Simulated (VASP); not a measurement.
# IrRu (P-6m2) in VASP: a series of runs

The runs below take IrRu through single point, with PBEsol.

Program: VASP 6.6.1. These are calculated values, not measurements. Logs are shortened: lines on timing, memory, paths and dates and some standing lists are left out, and cuts for length are marked.

## 1. The crystal as given

The structure is hexagonal, space group P-6m2 (No. 187). Conventional cell: a = 2.700 Å, b = 2.700 Å, c = 4.292 Å, α = 90.00°, β = 90.00°, γ = 120.00°. Ru (site symmetry -6m2) is surrounded by 6 Ir at 2.65 Å and 6 Ru at 2.70 Å. Ir (site symmetry -6m2) is surrounded by 6 Ru at 2.65 Å and 6 Ir at 2.70 Å.

The cell comes from a database or a generator and needn't be the stable form of this composition.

## 2. Single point, PBEsol

Input file INCAR:

```
  PREC = Accurate
  ENCUT = 520
  EDIFF = 1E-6
  ISMEAR = 1
  SIGMA = 0.1
  LREAL = F
  LASPH = T
  NELM = 80
  ALGO = Normal
  ISIF = 2
  LWAVE = F
  LCHARG = T
  GGA = PS
  LELF = T
  LVHAR = T
  NBANDS = 18
```

Input file KPOINTS:

```
regular mesh
0
Gamma
  12 12 7
```

Input file POSCAR:

```
IrRu
1.0
    2.7004710198      0.0000000000      0.0000000000
   -1.3502360054      2.3386763576      0.0000000000
    0.0000000000      0.0000000000      4.2918555668
Ru Ir
1 1
Direct
    0.6666666667      0.3333333333      0.0000000000
    0.0000000000      0.0000000000      0.5000000000
```

Potentials or basis: VASP PAW PBE potentials, release 64 (Ru_pv, Ir).

Command:

```sh
cat potpaw_PBE.64/Ru_pv/POTCAR potpaw_PBE.64/Ir/POTCAR > POTCAR
mpirun -np 1 vasp_std > vasp.out
```

OUTCAR:

```text
PREC = Accurate
   ENCUT = 520
   EDIFF = 1E-6
   ISMEAR = 1
   LREAL = F
   LASPH = T
   NELM = 80
   ISIF = 2
   GGA = PS

 ion  position               nearest neighbor table
   1  0.667  0.333  0.000-   2 2.65   2 2.65   2 2.65   2 2.65   2 2.65   2 2.65
   2  0.000  0.000  0.500-   1 2.65   1 2.65   1 2.65   1 2.65   1 2.65   1 2.65

  LATTYP: Found a hexagonal cell.
 ALAT       =     2.7004710198
 C/A-ratio  =     1.5892988798

  Lattice vectors:

 A1 = (   2.7004710198,   0.0000000000,   0.0000000000)
 A2 = (  -1.3502360054,   2.3386763576,   0.0000000000)
 A3 = (   0.0000000000,   0.0000000000,   4.2918555668)

Analysis of symmetry for initial positions (statically):
=====================================================================
 Subroutine PRICEL returns:
 Original cell was already a primitive cell.

 Routine SETGRP: Setting up the symmetry group for a
 hexagonal supercell.

 Subroutine GETGRP returns: Found 12 space group operations
 (whereof 12 operations were pure point group operations)
 out of a pool of 24 trial point group operations.

The static configuration has the point symmetry D_3h.

Analysis of symmetry for dynamics (positions and initial velocities):
=====================================================================
 Subroutine PRICEL returns:
 Original cell was already a primitive cell.

 Routine SETGRP: Setting up the symmetry group for a
 hexagonal supercell.

 Subroutine GETGRP returns: Found 12 space group operations
 (whereof 12 operations were pure point group operations)
 out of a pool of 24 trial point group operations.

The dynamic configuration has the point symmetry D_3h.

 Subroutine INISYM returns: Found 12 space group operations
 (whereof 12 operations are pure point group operations),
 and found     1 'primitive' translations

----------------------------------------------------------------------------------------

                                     Primitive cell

  volume of cell :      27.1053

  direct lattice vectors                    reciprocal lattice vectors
     2.700471020  0.000000000  0.000000000     0.370305770  0.213796228  0.000000000
    -1.350236005  2.338676358  0.000000000     0.000000000  0.427592299  0.000000000
     0.000000000  0.000000000  4.291855567     0.000000000  0.000000000  0.232999453

  length of vectors
     2.700471020  2.700471140  4.291855567     0.427592318  0.427592299  0.232999453

  position of ions in fractional coordinates (direct lattice)
     0.666666667  0.333333333  0.000000000
     0.000000000  0.000000000  0.500000000

  ion indices of the primitive-cell ions
   primitive index   ion index
                 1           1
                 2           2

----------------------------------------------------------------------------------------

 KPOINTS: regular mesh

Automatic generation of k-mesh.
 Grid dimensions read from file:
 generate k-points for:   12   12    7

 Generating k-lattice:

  Cartesian coordinates                     Fractional coordinates (reciprocal lattice)
     0.030858814  0.017816352  0.000000000     0.083333333 -0.000000000  0.000000000
     0.000000000  0.035632692  0.000000000     0.000000000  0.083333333  0.000000000
     0.000000000  0.000000000  0.033285636     0.000000000  0.000000000  0.142857143

  Length of vectors
     0.035632693  0.035632692  0.033285636

  Shift w.r.t. Gamma in fractional coordinates (k-lattice)
     0.000000000  0.000000000  0.000000000

 Subroutine IBZKPT returns following result:
 ===========================================

 Found     76 irreducible k-points:

 Following reciprocal coordinates:
            Coordinates               Weight
  0.000000  0.000000  0.000000      1.000000
  0.083333  0.000000  0.000000      6.000000
  0.166667 -0.000000  0.000000      6.000000
  0.250000  0.000000  0.000000      6.000000
  0.333333 -0.000000  0.000000      6.000000
  0.416667 -0.000000  0.000000      6.000000
[... 16 lines left out ...]
  0.250000  0.000000  0.142857     12.000000
  0.333333 -0.000000  0.142857     12.000000
 [... further k-points ...]
   k-points           NKPTS =     76   k-points in BZ     NKDIM =     76   number of bands    NBANDS=     18
   number of dos      NEDOS =    301   number of ions     NIONS =      2
   total plane-waves  NPLWV =  12800
   dimension x,y,z NGX =    20 NGY =   20 NGZ =   32
   dimension x,y,z NGXF=    40 NGYF=   40 NGZF=   64
   ions per type =               1   1
   NGX,Y,Z   is equivalent  to a cutoff of  12.31, 12.31, 12.40 a.u.
   NGXF,Y,Z  is equivalent  to a cutoff of  24.62, 24.62, 24.79 a.u.
 SYSTEM =  unknown system
   PREC   = accura    normal or accurate (medium, high low for compatibility)
   ISTART =      0    job   : 0-new  1-cont  2-samecut
   ICHARG =      2    charge: 1-file 2-atom 10-const
   ISPIN  =      1    spin polarized calculation?
   LNONCOLLINEAR =      F non collinear calculations
   LSORBIT =      F    spin-orbit coupling
   LASPH  =      T    aspherical Exc in radial PAW
   ENCUT  =  520.0 eV  38.22 Ry    6.18 a.u.   5.02  5.02  7.98*2*pi/ulx,y,z
   NELM   =     80;   NELMIN=  2; NELMDL= -5     # of ELM steps
   EDIFF  = 0.1E-05   stopping-criterion for ELM
   LREAL  =      F    real-space projection
   EDIFFG = 0.1E-04   stopping-criterion for IOM
   NSW    =      0    number of steps for IOM
   IBRION =     -1    ionic relax: 0-MD 1-quasi-New 2-CG
   NFREE  =      0    steps in history (QN), initial steepest desc. (CG)
   ISIF   =      2    stress and relaxation
   ISYM   =      2    0-nonsym 1-usesym 2-fastsym
   POTIM  = 0.5000    time-step for ionic-motion
   TEBEG  =    0.0;   TEEND  =   0.0 temperature during run
   PSTRESS=    0.0 pullay stress
   NELECT =      23.0000    total number of electrons
   NUPDOWN=      -1.0000    fix difference up-down
   EMIN   =  10.00;   EMAX   =-10.00  energy-range for DOS
   EFERMI =   0.00;   METHOD = LEGACY
   ISMEAR =     1;   SIGMA  =   0.10  broadening in eV -4-tet -1-fermi 0-gaus
   EFERMI_NEDOS =   21; number of points for ismear=-14 and -15
   IALGO  =     38    algorithm
   IMIX   =      4    mixing-type and parameters
     AMIX     =   0.40;   BMIX     =  1.00
     AMIX_MAG =   1.60;   BMIX_MAG =  1.00
  volume/ion in A,a.u.               =      13.55        91.46
  Fermi-wavevector in a.u.,A,eV,Ry     =   1.549884  2.928856 32.683104  2.402140
  Thomas-Fermi vector in A             =   2.654627
   LORBIT       =      0    0 simple, 1 ext, 2 COOP (PROOUT), +10 PAW based schemes
   GGA     = PS    functional components
   LHFCALC =     F    Hartree Fock is set to
   AEXX    =    0.0000 exact exchange contribution
   IVDW    =     0    specifies the selected vdW correction
   LEPSILON=     F    determine dielectric tensor
   LRPA    =     F    only Hartree local field effects (RPA)
 non-spin polarized calculation
 Methfessel and Paxton  Order N= 1 SIGMA  =   0.10
  energy-cutoff  :      520.00
  volume of cell :       27.11
 maximum number of plane-waves:       746
 NGX is ok and might be reduce to    20
   NGX =  9   NGY =  9   NGZ = 15

 number of electron      23.0000003 magnetization

 Free energy of the ion-electron system (eV)
  ---------------------------------------------------
  ext. energy  EPLUGINS =         0.00000000
  ---------------------------------------------------
  free energy    TOTEN  =       -20.04591515 eV

  energy without entropy =      -20.04499709  energy(sigma->0) =      -20.04560913

 E-fermi :  12.0231     XC(G=0): -14.3264

 val. band max:       12.0198359143   @ k =   0.2500   0.1667   0.2857
 cond. band min:      12.0334514687   @ k =   0.1667   0.1667   0.2857
 fundamental gap:      0.0136155544
 Fermi energy:        12.0231201871

 k-point     1 :       0.0000    0.0000    0.0000
  band No.  band energies     occupation
      1     -31.3393      2.00000
      2     -30.8206      2.00000
      3     -30.8206      2.00000
      4       1.6502      2.00000
      5       4.6656      2.00000
      6       8.2543      2.00000
[... 10 lines left out ...]
     17      22.1049      0.00000
     18      26.4342      0.00000

 k-point     2 :       0.0833    0.0000    0.0000
  band No.  band energies     occupation
      1     -31.3330      2.00000
      2     -30.8735      2.00000
      3     -30.8328      2.00000
      4       1.9298      2.00000
      5       4.8693      2.00000
      6       7.9033      2.00000
[... 10 lines left out ...]
     17      22.1045      0.00000
     18      26.9166      0.00000

 k-point     3 :       0.1667   -0.0000    0.0000
  band No.  band energies     occupation
      1     -31.3155      2.00000
      2     -31.0166      2.00000
      3     -30.8661      2.00000
      4       2.7051      2.00000
      5       5.3541      2.00000
      6       7.3841      2.00000
[... 10 lines left out ...]
     17      22.1034      0.00000
     18      27.6135      0.00000

 k-point     4 :       0.2500    0.0000    0.0000
  band No.  band energies     occupation
      1     -31.2916      2.00000
      2     -31.2087      2.00000
      3     -30.9114      2.00000
      4       3.7300      2.00000
      5       5.6300      2.00000
      6       7.1664      2.00000
[... 375 lines left out ...]
      4       2.8847      2.00000
      5       5.4582      2.00000
      6       7.3952      2.00000
[... 10 lines left out ...]
     17      22.1690      0.00000
     18      27.4192      0.00000

 k-point    23 :       0.2500    0.0000    0.1429
  band No.  band energies     occupation
      1     -31.2936      2.00000
      2     -31.2079      2.00000
      3     -30.9116      2.00000
      4       3.8410      2.00000
      5       5.7331      2.00000
      6       7.0159      2.00000
[... 10 lines left out ...]
     17      22.2155      0.00000
     18      25.8567      0.00000

 k-point    24 :       0.3333   -0.0000    0.1429
  band No.  band energies     occupation
      1     -31.3960      2.00000
      2     -31.2679      2.00000
      3     -30.9566      2.00000
      4       4.3919      2.00000
      5       5.5349      2.00000
      6       6.4704      2.00000
[... 10 lines left out ...]
     17      22.1563      0.00000
     18      23.5676      0.00000

 [... further k-points ...]
[... 5 lines left out ...]
  --------------------------------------------------------------------------------------
  -------------------------------------------------------------------------------------
  Total        0.6869721      0.6869720      0.8040761     -0.0000001      0.0000000      0.0000000
  in kB       40.6064421     40.6064369     47.5283805     -0.0000086      0.0000000      0.0000000
  external PRESSURE =      42.9137532 kB  Pullay stress =       0.0000000 kB

 VOLUME and BASIS-vectors are now :
 -----------------------------------------------------------------------------
  energy-cutoff  :      520.00
  volume of cell :       27.11
      direct lattice vectors                 reciprocal lattice vectors
     2.700471020  0.000000000  0.000000000     0.370305770  0.213796228  0.000000000
    -1.350236005  2.338676358  0.000000000     0.000000000  0.427592299  0.000000000
     0.000000000  0.000000000  4.291855567     0.000000000  0.000000000  0.232999453

 POSITION                                       TOTAL-FORCE (eV/Angst)
 -----------------------------------------------------------------------------------
      1.35024      0.77956      0.00000        -0.000000     -0.000000      0.000000
      0.00000      0.00000      2.14593         0.000000      0.000000      0.000000
 -----------------------------------------------------------------------------------
    total drift:                                0.000002     -0.000001      0.000000

  FREE ENERGIE OF THE ION-ELECTRON SYSTEM (eV)
  ---------------------------------------------------
  free  energy   TOTEN  =       -20.0459151452 eV

  energy  without entropy=      -20.0449970909  energy(sigma->0) =      -20.04560913
```

Wall time 17 s (1 thread of Intel Xeon 6975P-C, shared host); peak memory 0.17 GiB.

What came out:

```
Free energy            : -20.0459 eV
Pressure               : 4.3 GPa
Band gap on the k mesh : none (metal or under the smearing width)
```

Stress tensor (GPa, compression positive):
```
4.06 0.00 0.00
0.00 4.06 0.00
0.00 0.00 4.75
```

Caveat: the PAW data sets were made with another functional, which shifts forces and pressure a little. The run has no spin-orbit coupling, so splittings on Ir are missing.

## 3. Single point, PBEsol

This run uses another cell than the first one, of 13.92 Å³/atom, 1.027 times its volume.

Input file INCAR:

```
PREC = Accurate ; ENCUT = 520
EDIFF = 1E-6 ; ISMEAR = 1
SIGMA = 0.1 ; LREAL = F
LASPH = T ; NELM = 60
ALGO = Normal ; ISIF = 2
LWAVE = F ; LCHARG = F
GGA = PS ; NBANDS = 18
```

KPOINTS is that of step 2.

Input file POSCAR:

```
IrRu
1.0
    2.7249110000      0.0000000000      0.0000000000
   -1.3624560000      2.3598420000      0.0000000000
    0.0000000000      0.0000000000      4.3306980000
Ru Ir
1 1
Direct
    0.6666666667      0.3333333333      0.0000000000
    0.0000000000      0.0000000000      0.5000000000
```

Potentials or basis: VASP PAW PBE potentials, release 64 (Ru_pv, Ir).

Command:

```sh
cat potpaw_PBE.64/Ru_pv/POTCAR potpaw_PBE.64/Ir/POTCAR > POTCAR
mpirun -np 1 vasp_std > vasp.out
```

Run time: 17 s. Hardware: 1 thread of Intel Xeon 6975P-C, shared host; peak memory 0.17 GiB.

Results (log left out):

```
Free energy            : -20.0428 eV
Pressure               : -5.6 GPa
Band gap on the k mesh : none (metal or under the smearing width)
```

Stress tensor (GPa, compression positive):
```
-5.71  0.00  0.00
 0.00 -5.71  0.00
 0.00  0.00 -5.49
```

Levels at points of the mesh, in eV from the Fermi level:
| k point | band 8 | band 9 | band 10 | band 11 | band 12 | band 13 | band 14 | band 15 |
| --- | --- | --- | --- | --- | --- | --- | --- | --- |
| (0.00, 0.00, 0.00) | -3.15 | -2.37 | -2.37 | -2.10 | -2.10 | 0.13 | 0.64 | 0.64 |
| (0.50, 0.00, 0.00) | -2.85 | -2.80 | -2.29 | 0.82 | 1.39 | 1.42 | 3.30 | 4.96 |

Caveat: the PAW data sets were made with another functional, which shifts forces and pressure a little.

## 4. Single point, PBEsol

This run uses another cell than the first one, of 14.30 Å³/atom, 1.055 times its volume.

Changes to INCAR since step 3:

```diff
@@ -1,3 +1,3 @@
 PREC = Accurate ; ENCUT = 520
-EDIFF = 1E-6 ; ISMEAR = 1
+EDIFF = 1E-7 ; ISMEAR = 1
 SIGMA = 0.1 ; LREAL = F
```

Input file KPOINTS:

```
Automatic mesh
0
Gamma
  12 12 7
```

Input file POSCAR:

```
IrRu
1.0
    2.7489202635      0.0000000000      0.0000000000
   -1.3744606362      2.3806346308      0.0000000000
    0.0000000000      0.0000000000      4.3688558956
Ru Ir
1 1
Direct
    0.6666666667      0.3333333333      0.0000000000
    0.0000000000      0.0000000000      0.5000000000
```

Command:

```sh
cat potpaw_PBE.64/Ru_pv/POTCAR potpaw_PBE.64/Ir/POTCAR > POTCAR
mpirun -np 1 vasp_std > vasp.out
```

Wall time 18 s (1 thread of Intel Xeon 6975P-C, shared host); peak memory 0.17 GiB.

The run converged. Its results:

| Quantity | Value |
| --- | --- |
| Free energy | -19.9971 eV |
| Pressure | -14.0 GPa |
| Band gap on the k mesh | none (metal or under the smearing width) |

Stress tensor (GPa, compression positive):
```
-13.99   0.00   0.00
  0.00 -13.99   0.00
  0.00   0.00 -14.17
```

Levels at points of the mesh, in eV from the Fermi level:
```tsv
k point	band 8	band 9	band 10	band 11	band 12	band 13	band 14	band 15
(0.00, 0.00, 0.00)	-3.03	-2.27	-2.27	-2.01	-2.01	0.16	0.62	0.62
(0.50, 0.00, 0.00)	-2.74	-2.71	-2.20	0.78	1.32	1.36	3.19	4.80
```

Caveat: the PAW data sets were made with another functional, which shifts forces and pressure a little. The run has no spin-orbit coupling, so splittings on Ir are missing.

## 5. Single point, PBEsol

This run uses another cell than the first one, of 14.67 Å³/atom, 1.082 times its volume.

Input file INCAR:

```
PREC = Accurate
ENCUT = 520
EDIFF = 1E-6
ISMEAR = 1
SIGMA = 0.1
LREAL = False
LASPH = True
NELM = 60
ALGO = Normal
ISIF = 2
LWAVE = False
LCHARG = False
GGA = PS
NBANDS = 18
```

KPOINTS is that of step 4.

Input file POSCAR:

```
IrRu
1.0
    2.7725172998      0.0000000000      0.0000000000
   -1.3862591586      2.4010702624      0.0000000000
    0.0000000000      0.0000000000      4.4063586390
Ru Ir
1 1
Direct
    0.6666666667      0.3333333333      0.0000000000
    0.0000000000      0.0000000000      0.5000000000
```

Command:

```sh
cat potpaw_PBE.64/Ru_pv/POTCAR potpaw_PBE.64/Ir/POTCAR > POTCAR
mpirun -np 1 vasp_std > vasp.out
```

It took 21 s on 1 thread of Intel Xeon 6975P-C, shared host; peak memory 0.19 GiB.

Results (log left out):

```yaml
Free_energy: -19.9155 eV
Pressure: -21.2 GPa
Band_gap_on_the_k_mesh: none (metal or under the smearing width)
```

Stress tensor (GPa, compression positive):
```
-21.03   0.00   0.00
  0.00 -21.03   0.00
  0.00   0.00 -21.59
```

Levels at points of the mesh, in eV from the Fermi level:
| k point | band 8 | band 9 | band 10 | band 11 | band 12 | band 13 | band 14 | band 15 |
| --- | --- | --- | --- | --- | --- | --- | --- | --- |
| (0.00, 0.00, 0.00) | -2.91 | -2.18 | -2.18 | -1.94 | -1.94 | 0.19 | 0.59 | 0.59 |
| (0.50, 0.00, 0.00) | -2.64 | -2.62 | -2.12 | 0.74 | 1.26 | 1.30 | 3.08 | 4.65 |

Caveat: so large a pressure means that the cell lies far from this level's equilibrium, or that cutoff or potentials fall short; the potentials were made for another functional, which shifts forces and pressure. The run has no spin-orbit coupling, so splittings on Ir are missing.

## 6. Single point, PBEsol

This run uses another cell than the first one, of 15.04 Å³/atom, 1.110 times its volume.

Input file INCAR:

```
PREC = Accurate
ENCUT = 520
EDIFF = 1E-7
ISMEAR = 1
SIGMA = 0.1
LREAL = F
LASPH = T
NELM = 80
ALGO = Normal
ISIF = 2
LWAVE = F
LCHARG = T
GGA = PS
LELF = T
LVHAR = T
NBANDS = 18
```

Input file KPOINTS:

```
regular mesh
0
Gamma
  12 12 7
```

Input file POSCAR:

```
IrRu
1.0
    2.7957193601      0.0000000000      0.0000000000
   -1.3978601930      2.4211638348      0.0000000000
    0.0000000000      0.0000000000      4.4432336474
Ru Ir
1 1
Direct
    0.6666666667      0.3333333333      0.0000000000
    0.0000000000      0.0000000000      0.5000000000
```

Potentials or basis: VASP PAW PBE potentials, release 64 (Ru_pv, Ir).

Command:

```sh
cat potpaw_PBE.64/Ru_pv/POTCAR potpaw_PBE.64/Ir/POTCAR > POTCAR
mpirun -np 1 vasp_std > vasp.out
```

Wall time 24 s (1 thread of Intel Xeon 6975P-C, shared host); peak memory 0.19 GiB.

It converged, with:

- Free energy: -19.8033 eV
- Pressure: -27.2 GPa
- Band gap on the k mesh: none (metal or under the smearing width)

Stress tensor (GPa, compression positive):
```
-26.96   0.00   0.00
  0.00 -26.96   0.00
  0.00   0.00 -27.83
```

Levels at points of the mesh, in eV from the Fermi level:
| k point | band 8 | band 9 | band 10 | band 11 | band 12 | band 13 | band 14 | band 15 |
| --- | --- | --- | --- | --- | --- | --- | --- | --- |
| (0.00, 0.00, 0.00) | -2.80 | -2.10 | -2.10 | -1.87 | -1.87 | 0.22 | 0.57 | 0.57 |
| (0.50, 0.00, 0.00) | -2.54 | -2.53 | -2.04 | 0.70 | 1.21 | 1.24 | 2.98 | 4.51 |

Caveat: so large a pressure means that the cell lies far from this level's equilibrium, or that cutoff or potentials fall short; the potentials were made for another functional, which shifts forces and pressure.

## 7. The runs side by side

| cell | gap on the mesh (eV) | pressure (GPa) |
| --- | --- | --- |
| P-6m2, 13.55 Å³/atom | none | 4.3 |
| P-6m2, 13.92 Å³/atom | none | -5.6 |
| P-6m2, 14.3 Å³/atom | none | -14.0 |
| P-6m2, 14.67 Å³/atom | none | -21.2 |
| P-6m2, 15.04 Å³/atom | none | -27.2 |

Alike in all rows: task single point; level PBEsol; potentials or basis VASP PAW PBE potentials, release 64 (Ru_pv, Ir); no spin polarisation; k mesh 12 × 12 × 7; cutoff (eV) 520; smearing methfessel-paxton 0.1 eV.

Every run on the cell as given and a fine mesh finds a metal.

Caveats: the PAW data sets were made with another functional, which shifts forces and pressure a little (some runs); so large a pressure means that the cell lies far from this level's equilibrium, or that cutoff or potentials fall short (some runs); the potentials were made for another functional, which shifts forces and pressure (some runs).

Absolute energies hang on the potentials; compare differences alone.
